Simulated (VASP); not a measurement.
# Moments of LaCo2P2 against U

How do the moments of LaCo2P2 change with U? The starting structure is a computed structure from the Materials Project. The reference starts from ferromagnetic moments.

Calculated with VASP 6.6.1; Kohn-Sham DFT with plane waves and PAW; PBEsol, PBEsol+U (Co d 1 eV), PBEsol+U (Co d 2 eV) and PBEsol+U (Co d 4 eV).

## 1. The starting structure

Symmetry: I4/mmm, No. 139, tetragonal system. Conventional cell: a = 3.800 Å, b = 3.800 Å, c = 11.014 Å, α = 90.00°, β = 90.00°, γ = 90.00°. Nearest to La lie 8 P at 3.15 Å and 8 Co at 3.35 Å. Co has 4 P at 2.20 Å and 4 Co at 2.69 Å and 4 La at 3.35 Å nearest. Nearest to P lie 4 Co at 2.20 Å and 4 La at 3.15 Å. Farther neighbours are not listed.

Coordinates:

```cif
data_structure
_symmetry_space_group_name_H-M 'I4/mmm'
_symmetry_Int_Tables_number 139
_cell_length_a 3.8004
_cell_length_b 3.8004
_cell_length_c 11.0141
_cell_angle_alpha 90.000
_cell_angle_beta 90.000
_cell_angle_gamma 90.000
_cell_volume 159.08
loop_
_atom_site_label
_atom_site_type_symbol
_atom_site_symmetry_multiplicity
_atom_site_Wyckoff_symbol
_atom_site_fract_x
_atom_site_fract_y
_atom_site_fract_z
_atom_site_occupancy
La1 La 2 a 0.00000 0.00000 0.00000 1
Co1 Co 4 d 0.50000 0.00000 0.25000 1
P1 P 4 e 0.50000 0.50000 0.14965 1
```

## 2. Run with PBEsol

PBEsol restores the gradient expansion of exchange and is tuned for the cells of solids.

The input, INCAR:

```
SYSTEM = LaCo2P2
PREC = Accurate
ENCUT = 400
EDIFF = 1E-07
NELM = 200
ISMEAR = 1
SIGMA = 0.15
LREAL = .FALSE.
ALGO = Normal
GGA = PS
NBANDS = 31
ISPIN = 2
MAGMOM = 0 2.4 2.4 0 0
LASPH = .TRUE.
LMAXMIX = 6
AMIX = 0.2
BMIX = 1E-04
AMIX_MAG = 0.8
BMIX_MAG = 1E-04
LORBIT = 11
LWAVE = .FALSE.
LCHARG = .FALSE.
KPAR = 8
```

The input, POSCAR:

```
LaCo2P2
1.0
   -1.9001893235      1.9001893235      5.5070500327
    1.9001893235     -1.9001893235      5.5070500327
    1.9001893235      1.9001893235     -5.5070500327
La Co P
1 2 2
Direct
    0.0000000000      0.0000000000      0.0000000000
    0.2500000000      0.7500000000      0.5000000000
    0.7500000000      0.2500000000      0.5000000000
    0.6496509100      0.6496509100      0.0000000000
    0.3503490900      0.3503490900      0.0000000000
```

The input, KPOINTS:

```
Automatic mesh
0
Gamma
12 12 12
0 0 0
```

Potentials, in the order of the species: La, Co and P (PBE family, release 64).

On the command line:

```console
> mpirun -np 8 vasp_std
```

Output:

```text
[banner, memory and clock lines left out]
running    8 mpi-ranks, on    1 nodes
 distrk:  each k-point on    1 cores,    8 groups
 distr:  one band on    1 cores,    1 groups

 POSCAR found type information on POSCAR LaCoP
 POSCAR found :  3 types and       5 ions
|                                                                             |
|           W    W    AA    RRRRR   N    N  II  N    N   GGGG   !!!           |
|           W    W   A  A   R    R  NN   N  II  NN   N  G    G  !!!           |
|           W    W  A    A  R    R  N N  N  II  N N  N  G       !!!           |
|           W WW W  AAAAAA  RRRRR   N  N N  II  N  N N  G  GGG   !            |
|           WW  WW  A    A  R   R   N   NN  II  N   NN  G    G                |
|           W    W  A    A  R    R  N    N  II  N    N   GGGG   !!!           |
|                                                                             |
|     For optimal performance we recommend to set                             |
|       NCORE = 2 up to number-of-cores-per-socket                            |
|     NCORE specifies how many cores store one orbital (NPAR=cpu/NCORE).      |
|     This setting can greatly improve the performance of VASP for DFT.       |
|     The default, NCORE=1 might be grossly inefficient on modern             |
|     multi-core architectures or massively parallel machines. Do your        |
|     Unfortunately you need to use the default for GW and RPA                |
|     calculations (for HF NCORE is supported but not extensively tested      |
|     yet).                                                                   |
|                                                                             |

|                                                                             |
|               ----> ADVICE to this user running VASP <----                  |
|                                                                             |
|     You enforced a specific xc type in the INCAR file but a different       |
|     [... a line on the potential file left out ...]
|     I HOPE YOU KNOW WHAT YOU ARE DOING!                                     |
|                                                                             |

 LDA part: xc-table for (Slater+PW92), standard interpolation
 POSCAR, INCAR and KPOINTS ok, starting setup
 FFT: planning ... GRIDC
 FFT: planning ... GRID_SOFT
 FFT: planning ... GRID
 WAVECAR not read
 entering main loop
       N       E                     dE             d eps       ncg     rms          rms(c)
DAV:   1     0.260024086244E+03    0.26002E+03   -0.12479E+04 21412   0.141E+03
DAV:   2    -0.315997742380E+01   -0.26318E+03   -0.23919E+03 20971   0.276E+02
DAV:   3    -0.392382886342E+02   -0.36078E+02   -0.33522E+02 24867   0.116E+02
DAV:   4    -0.421439983935E+02   -0.29057E+01   -0.28474E+01 35891   0.324E+01
DAV:   5    -0.422634914630E+02   -0.11949E+00   -0.11918E+00 31242   0.621E+00    0.268E+01
DAV:   6    -0.467942506942E+02   -0.45308E+01   -0.11028E+02 35234   0.114E+02    0.298E+01
DAV:   7    -0.377512132716E+02    0.90430E+01   -0.28006E+01 30607   0.655E+01    0.102E+01
DAV:   8    -0.378602601888E+02   -0.10905E+00   -0.10105E+01 35985   0.188E+01    0.748E+00
DAV:   9    -0.377816939133E+02    0.78566E-01   -0.18226E+00 34168   0.108E+01    0.229E+00
DAV:  10    -0.377262391033E+02    0.55455E-01   -0.23915E-01 35939   0.406E+00    0.150E+00
DAV:  11    -0.377169672260E+02    0.92719E-02   -0.34623E-02 33636   0.116E+00    0.821E-01
DAV:  12    -0.377167908711E+02    0.17635E-03   -0.99819E-03 35586   0.749E-01    0.355E-01
DAV:  13    -0.377173362285E+02   -0.54536E-03   -0.24022E-03 33214   0.346E-01    0.196E-01
DAV:  14    -0.377175237719E+02   -0.18754E-03   -0.94185E-04 35383   0.223E-01    0.945E-02
DAV:  15    -0.377176206365E+02   -0.96865E-04   -0.24295E-04 35992   0.731E-02    0.638E-02
DAV:  16    -0.377176967786E+02   -0.76142E-04   -0.14337E-04 33791   0.755E-02    0.333E-02
DAV:  17    -0.377177041977E+02   -0.74191E-05   -0.43190E-05 39266   0.390E-02    0.211E-02
DAV:  18    -0.377177148597E+02   -0.10662E-04   -0.50613E-05 32751   0.391E-02    0.121E-02
DAV:  19    -0.377177145025E+02    0.35717E-06   -0.60155E-06 34004   0.174E-02    0.650E-03
DAV:  20    -0.377177151218E+02   -0.61924E-06   -0.70387E-06 33483   0.142E-02    0.393E-03
DAV:  21    -0.377177152675E+02   -0.14573E-06   -0.15395E-06 36186   0.764E-03    0.158E-03
DAV:  22    -0.377177152439E+02    0.23592E-07   -0.18113E-07 19222   0.234E-03
   1 F= -.37717715E+02 E0= -.37718175E+02  d E =0.137941E-02  mag=     1.0094
```

Run time: 5.9 min. Hardware: 8 MPI ranks of Intel Xeon Platinum 8488C (Sapphire Rapids), shared host; peak memory 5.1 GiB.

Lines that name or quote the potential files are left out of all logs, and their timing lines are given in words.

Parts of OUTCAR (step 2):

```text
ion  position               nearest neighbor table
   1  0.000  0.000  0.000-   4 3.15   4 3.15   5 3.15   4 3.15   5 3.15   5 3.15   4 3.15   5 3.15
                             2 3.35   3 3.35   3 3.35   2 3.35   3 3.35   2 3.35   2 3.35   3 3.35
   2  0.250  0.750  0.500-   5 2.20   4 2.20   5 2.20   4 2.20   3 2.69   3 2.69   3 2.69   3 2.69
                             1 3.35   1 3.35   1 3.35   1 3.35
   3  0.750  0.250  0.500-   5 2.20   4 2.20   5 2.20   4 2.20   2 2.69   2 2.69   2 2.69   2 2.69
                             1 3.35   1 3.35   1 3.35   1 3.35
   4  0.650  0.650  0.000-   2 2.20   3 2.20   2 2.20   3 2.20   1 3.15   1 3.15   1 3.15   1 3.15

  LATTYP: Found a body centered tetragonal cell.
 ALAT       =     3.8003786470
 C/A-ratio  =     2.8981586017

 Subroutine GETGRP returns: Found 16 space group operations
 (whereof 16 operations were pure point group operations)

The static configuration has the point symmetry D_4h.

 Found    163 irreducible k-points:

   k-points           NKPTS =    163   k-points in BZ     NKDIM =    163   number of bands    NBANDS=     31

   dimension x,y,z NGX =    40 NGY =   40 NGZ =   40
   dimension x,y,z NGXF=    80 NGYF=   80 NGZF=   80

   ENCUT  =  400.0 eV  29.40 Ry    5.42 a.u.   9.99  9.99  9.99*2*pi/ulx,y,z

   NELECT =      39.0000    total number of electrons

 k-points in reciprocal lattice and weights: Automatic mesh
   0.00000000  0.00000000  0.00000000       0.001
   0.08333333  0.00000000 -0.00000000       0.005
   0.16666667  0.00000000  0.00000000       0.005
   0.25000000  0.00000000 -0.00000000       0.005
   0.33333333 -0.00000000  0.00000000       0.005
   0.41666667  0.00000000 -0.00000000       0.005
   0.50000000  0.00000000 -0.00000000       0.002
   0.08333333  0.08333333 -0.00000000       0.005
   0.16666667  0.08333333 -0.00000000       0.009
[...]
-0.41666667 -0.41666667  0.41666667       0.001
   0.50000000  0.50000000  0.50000000       0.001

 average (electrostatic) potential at core
       1 -93.6958       2 -78.4209       3 -78.4209       4 -78.7566       5 -78.7566

 E-fermi :   9.9752

 spin component 1
 k-point     1 :       0.0000    0.0000    0.0000
  band No.  band energies     occupation
    ...
     16       8.6401      1.00000
     17       8.8557      1.00000
     18       8.8557      1.00000
     19       9.1806      1.00000
     20       9.2357      1.00000
     21      11.5121     -0.00000
     22      11.5121     -0.00000
     23      11.9776     -0.00000
     24      12.1338     -0.00000
     25      12.4530     -0.00000
    ...

 k-point     2 :       0.0833    0.0000   -0.0000
  band No.  band energies     occupation
    ...
     16       8.6051      1.00000
     17       8.7599      1.00000
     18       8.8055      1.00000
     19       9.2849      1.00000
     20       9.2978      1.00000
     21      11.4033     -0.00000
     22      11.4154     -0.00000
     23      12.0436     -0.00000
     24      12.1446     -0.00000
     25      12.4482     -0.00000
    ...

 k-point     3 :       0.1667    0.0000    0.0000
  band No.  band energies     occupation
    ...
     16       8.4916      1.00000
     17       8.5698      1.00000
     18       8.6850      1.00000
     19       9.3902      1.00000
     20       9.5030      1.00004
     21      11.1301     -0.00000
     22      11.3251     -0.00000
     23      12.1475     -0.00000
     24      12.1661     -0.00000
     25      12.4352     -0.00000
    ...

 k-point     4 :       0.2500    0.0000   -0.0000
  band No.  band energies     occupation
    ...
     16       8.3344      1.00000
     17       8.3399      1.00000
     18       8.5913      1.00000
     19       9.3873      1.00000
     20       9.7732      1.03354
     21      10.8376     -0.00000
     22      11.5176     -0.00000
     23      11.9641     -0.00000
     24      12.2103     -0.00000
     25      12.4223     -0.00000
    ...

 k-point     5 :       0.3333   -0.0000    0.0000
  band No.  band energies     occupation
    ...
     15       8.0633      1.00000
     16       8.0726      1.00000
     17       8.2473      1.00000
     18       8.5233      1.00000
     19       9.4547      1.00001
     20       9.9872      0.43252
     21      10.7200     -0.00000
     22      11.4832     -0.00000
     23      11.8713     -0.00000
     24      12.2692     -0.00000
    ...

 k-point     6 :       0.4167    0.0000   -0.0000
  band No.  band energies     occupation
    ...
     15       7.7845      1.00000
     16       7.8839      1.00000
     17       8.1973      1.00000
     18       8.3897      1.00000
     19       9.7644      1.03159
     20      10.0077      0.32114
     21      10.8876     -0.00000
     22      10.9065     -0.00000
     23      12.1109     -0.00000
     24      12.3124     -0.00000
    ...

  Total       -2.1699868     -2.1699868     -1.3115771      0.0000000      0.0000000      0.0000000
  in kB      -43.7114201    -43.7114201    -26.4199294      0.0000000      0.0000000      0.0000000
  external PRESSURE =     -37.9475899 kB  Pullay stress =       0.0000000 kB

  energy-cutoff  :      400.00
  volume of cell :       79.54
      direct lattice vectors                 reciprocal lattice vectors
    -1.900189324  1.900189324  5.507050033     0.000000000  0.263131675  0.090792711
     1.900189324 -1.900189324  5.507050033     0.263131675  0.000000000  0.090792711
     1.900189324  1.900189324 -5.507050033     0.263131675  0.263131675  0.000000000

 POSITION                                       TOTAL-FORCE (eV/Angst)
 -----------------------------------------------------------------------------------
      0.00000      0.00000      0.00000         0.000000      0.000000     -0.000000
      1.90019      0.00000      2.75353         0.000000      0.000000     -0.000000
      0.00000      1.90019      2.75353         0.000000      0.000000     -0.000000
      0.00000      0.00000      7.15532         0.000000      0.000000     -0.320096
      0.00000      0.00000      3.85878        -0.000000     -0.000000      0.320096
 -----------------------------------------------------------------------------------
    total drift:                                0.000000     -0.000000     -0.000000

  FREE ENERGIE OF THE ION-ELECTRON SYSTEM (eV)
  ---------------------------------------------------
  free  energy   TOTEN  =       -37.7177152439 eV

  energy  without entropy=      -37.7190946517  energy(sigma->0) =      -37.71817505

 total charge
# of ion       s       p       d       f       tot
--------------------------------------------------
    1        2.022   5.629   0.745   0.163   8.559
    2        0.461   0.608   7.505   0.000   8.574
    3        0.461   0.608   7.505   0.000   8.574
    4        1.021   1.464   0.000   0.000   2.485
    5        1.021   1.464   0.000   0.000   2.485
--------------------------------------------------
tot          4.987   9.773  15.755   0.163  30.677

 magnetization (x)
# of ion       s       p       d       f       tot
--------------------------------------------------
    1       -0.001   0.001   0.007  -0.001   0.006
    2        0.008  -0.001   0.488   0.000   0.495
    3        0.008  -0.001   0.488   0.000   0.495
    4        0.002   0.007   0.000   0.000   0.009
    5        0.002   0.007   0.000   0.000   0.009
--------------------------------------------------
tot          0.018   0.012   0.984  -0.001   1.013

[... 6 further parts left out ...]
```

The PAW data sets were made with PBE, which is usual practice but a small mismatch for other functionals. At this level the cell is under a tension of 3.8 GPa, so at these settings it is away from equilibrium.

PBEsol: the moments inside the Co spheres have a mean size of 0.49 μB, and the cell carries 1.01 μB, with no gap.

## 3. Run with PBEsol+U (Co d 1 eV)

The U is chosen by hand, not computed for this crystal, and pushes the named shell towards whole occupations. Against step 2 the input has LDAU = .TRUE., LDAUTYPE = 2, LDAUL = -1 2 -1, LDAUU = 0 1 0, LDAUJ = 0 0 0 and LDAUPRINT = 1.

Changes to INCAR since step 2:

```diff
@@ -13,2 +13,8 @@
 MAGMOM = 0 2.4 2.4 0 0
+LDAU = .TRUE.
+LDAUTYPE = 2
+LDAUL = -1 2 -1
+LDAUU = 0 1 0
+LDAUJ = 0 0 0
+LDAUPRINT = 1
 LASPH = .TRUE.
```

POSCAR is that of step 2.

KPOINTS is that of step 2.

On the command line:

```console
> mpirun -np 8 vasp_std
```

Output:

```text
[banner, memory and clock lines left out]
running    8 mpi-ranks, on    1 nodes
[...]
[... a notice as in an earlier step ...]

 [... a notice as in an earlier step ...]

 LDA part: xc-table for (Slater+PW92), standard interpolation
 POSCAR, INCAR and KPOINTS ok, starting setup
[...]
entering main loop
       N       E                     dE             d eps       ncg     rms          rms(c)
DAV:   1     0.262693556390E+03    0.26269E+03   -0.12505E+04 21420   0.141E+03
DAV:   2    -0.106513399725E+01   -0.26376E+03   -0.23929E+03 21009   0.275E+02
DAV:   3    -0.370103143768E+02   -0.35945E+02   -0.33400E+02 24598   0.116E+02
DAV:   4    -0.399195877909E+02   -0.29093E+01   -0.28565E+01 35935   0.323E+01
[...]
DAV:  19    -0.359523612141E+02   -0.15950E-05   -0.90035E-06 36264   0.203E-02    0.468E-03
DAV:  20    -0.359523617172E+02   -0.50303E-06   -0.57016E-06 33638   0.108E-02    0.262E-03
DAV:  21    -0.359523617830E+02   -0.65857E-07   -0.62388E-07 31517   0.599E-03
   1 F= -.35952362E+02 E0= -.35952410E+02  d E =0.145843E-03  mag=     1.1294
```

The job ended after 5.1 min (8 MPI ranks; peak memory 5.1 GiB).

OUTCAR, selected parts (step 3):

```text
  Total       -2.3466889     -2.3466889     -2.0625977      0.0000000      0.0000000     -0.0000000
  in kB      -47.2708428    -47.2708428    -41.5482137      0.0000000      0.0000000     -0.0000000
  external PRESSURE =     -45.3632998 kB  Pullay stress =       0.0000000 kB

 POSITION                                       TOTAL-FORCE (eV/Angst)
 -----------------------------------------------------------------------------------
      0.00000      0.00000      0.00000        -0.000000     -0.000000     -0.000000
      1.90019      0.00000      2.75353        -0.000000     -0.000000     -0.000000
      0.00000      1.90019      2.75353        -0.000000     -0.000000     -0.000000
      0.00000      0.00000      7.15532         0.000000      0.000000     -0.130569
      0.00000      0.00000      3.85878        -0.000000     -0.000000      0.130569
 -----------------------------------------------------------------------------------
    total drift:                                0.000000     -0.000000     -0.000000

  FREE ENERGIE OF THE ION-ELECTRON SYSTEM (eV)
  ---------------------------------------------------
  free  energy   TOTEN  =       -35.9523617830 eV

  energy  without entropy=      -35.9525076260  energy(sigma->0) =      -35.95241040

 magnetization (x)
# of ion       s       p       d       f       tot
--------------------------------------------------
    1       -0.001   0.000   0.007  -0.002   0.004
    2        0.008  -0.004   0.561   0.000   0.565
    3        0.008  -0.004   0.561   0.000   0.565
    4        0.002   0.007   0.000   0.000   0.008
    5        0.002   0.007   0.000   0.000   0.008
--------------------------------------------------
tot          0.019   0.005   1.129  -0.002   1.152

[... 2 parts as in an earlier step ...]

[... 1 further part left out ...]
[key lines of the parts left out:]
E-fermi :   9.8992
```

PBEsol+U (Co d 1 eV): the moments inside the Co spheres have a mean size of 0.56 μB, and the cell carries 1.13 μB, with no gap.

## 4. Run with PBEsol+U (Co d 2 eV)

Against step 2 the input has LDAU = .TRUE., LDAUTYPE = 2, LDAUL = -1 2 -1, LDAUU = 0 2 0, LDAUJ = 0 0 0 and LDAUPRINT = 1.

Changes to INCAR since step 3:

```diff
@@ -16,3 +16,3 @@
 LDAUL = -1 2 -1
-LDAUU = 0 1 0
+LDAUU = 0 2 0
 LDAUJ = 0 0 0
```

POSCAR is that of step 3.

KPOINTS is that of step 3.

On the command line:

```console
> mpirun -np 8 vasp_std
```

Output:

```text
[... set-up lines as in an earlier step ...]
 entering main loop
       N       E                     dE             d eps       ncg     rms          rms(c)
DAV:   1     0.265240196732E+03    0.26524E+03   -0.12529E+04 21420   0.141E+03
DAV:   2     0.995474303390E+00   -0.26424E+03   -0.23938E+03 20985   0.275E+02
DAV:   3    -0.349608103146E+02   -0.35956E+02   -0.33426E+02 24559   0.117E+02
DAV:   4    -0.378229871877E+02   -0.28622E+01   -0.28135E+01 35697   0.321E+01
[...]
DAV:  19    -0.342308772381E+02   -0.20937E-05   -0.90092E-06 35697   0.152E-02    0.507E-03
DAV:  20    -0.342308776666E+02   -0.42847E-06   -0.46116E-06 36432   0.127E-02    0.206E-03
DAV:  21    -0.342308776906E+02   -0.24037E-07   -0.47568E-07 29086   0.441E-03
   1 F= -.34230878E+02 E0= -.34231048E+02  d E =0.510892E-03  mag=     1.2537
```

Wall time 5.6 min (8 MPI ranks); peak memory 5.1 GiB; 45 min of CPU time.

(Continued in part 2 of 2.)

[Lines on the potential files, build, host, timing and source positions are cut from VASP's logs without a mark.]

[Logs are printed without paths, hosts, clocks, repeated set-up lines and the standing remarks that a program may print on its own settings, such as how far it seeks lower states.]

[Hosts, paths, dates, database ids (printed as entryN), source tags and the programs' standing remarks are cut or masked in the printed files.]
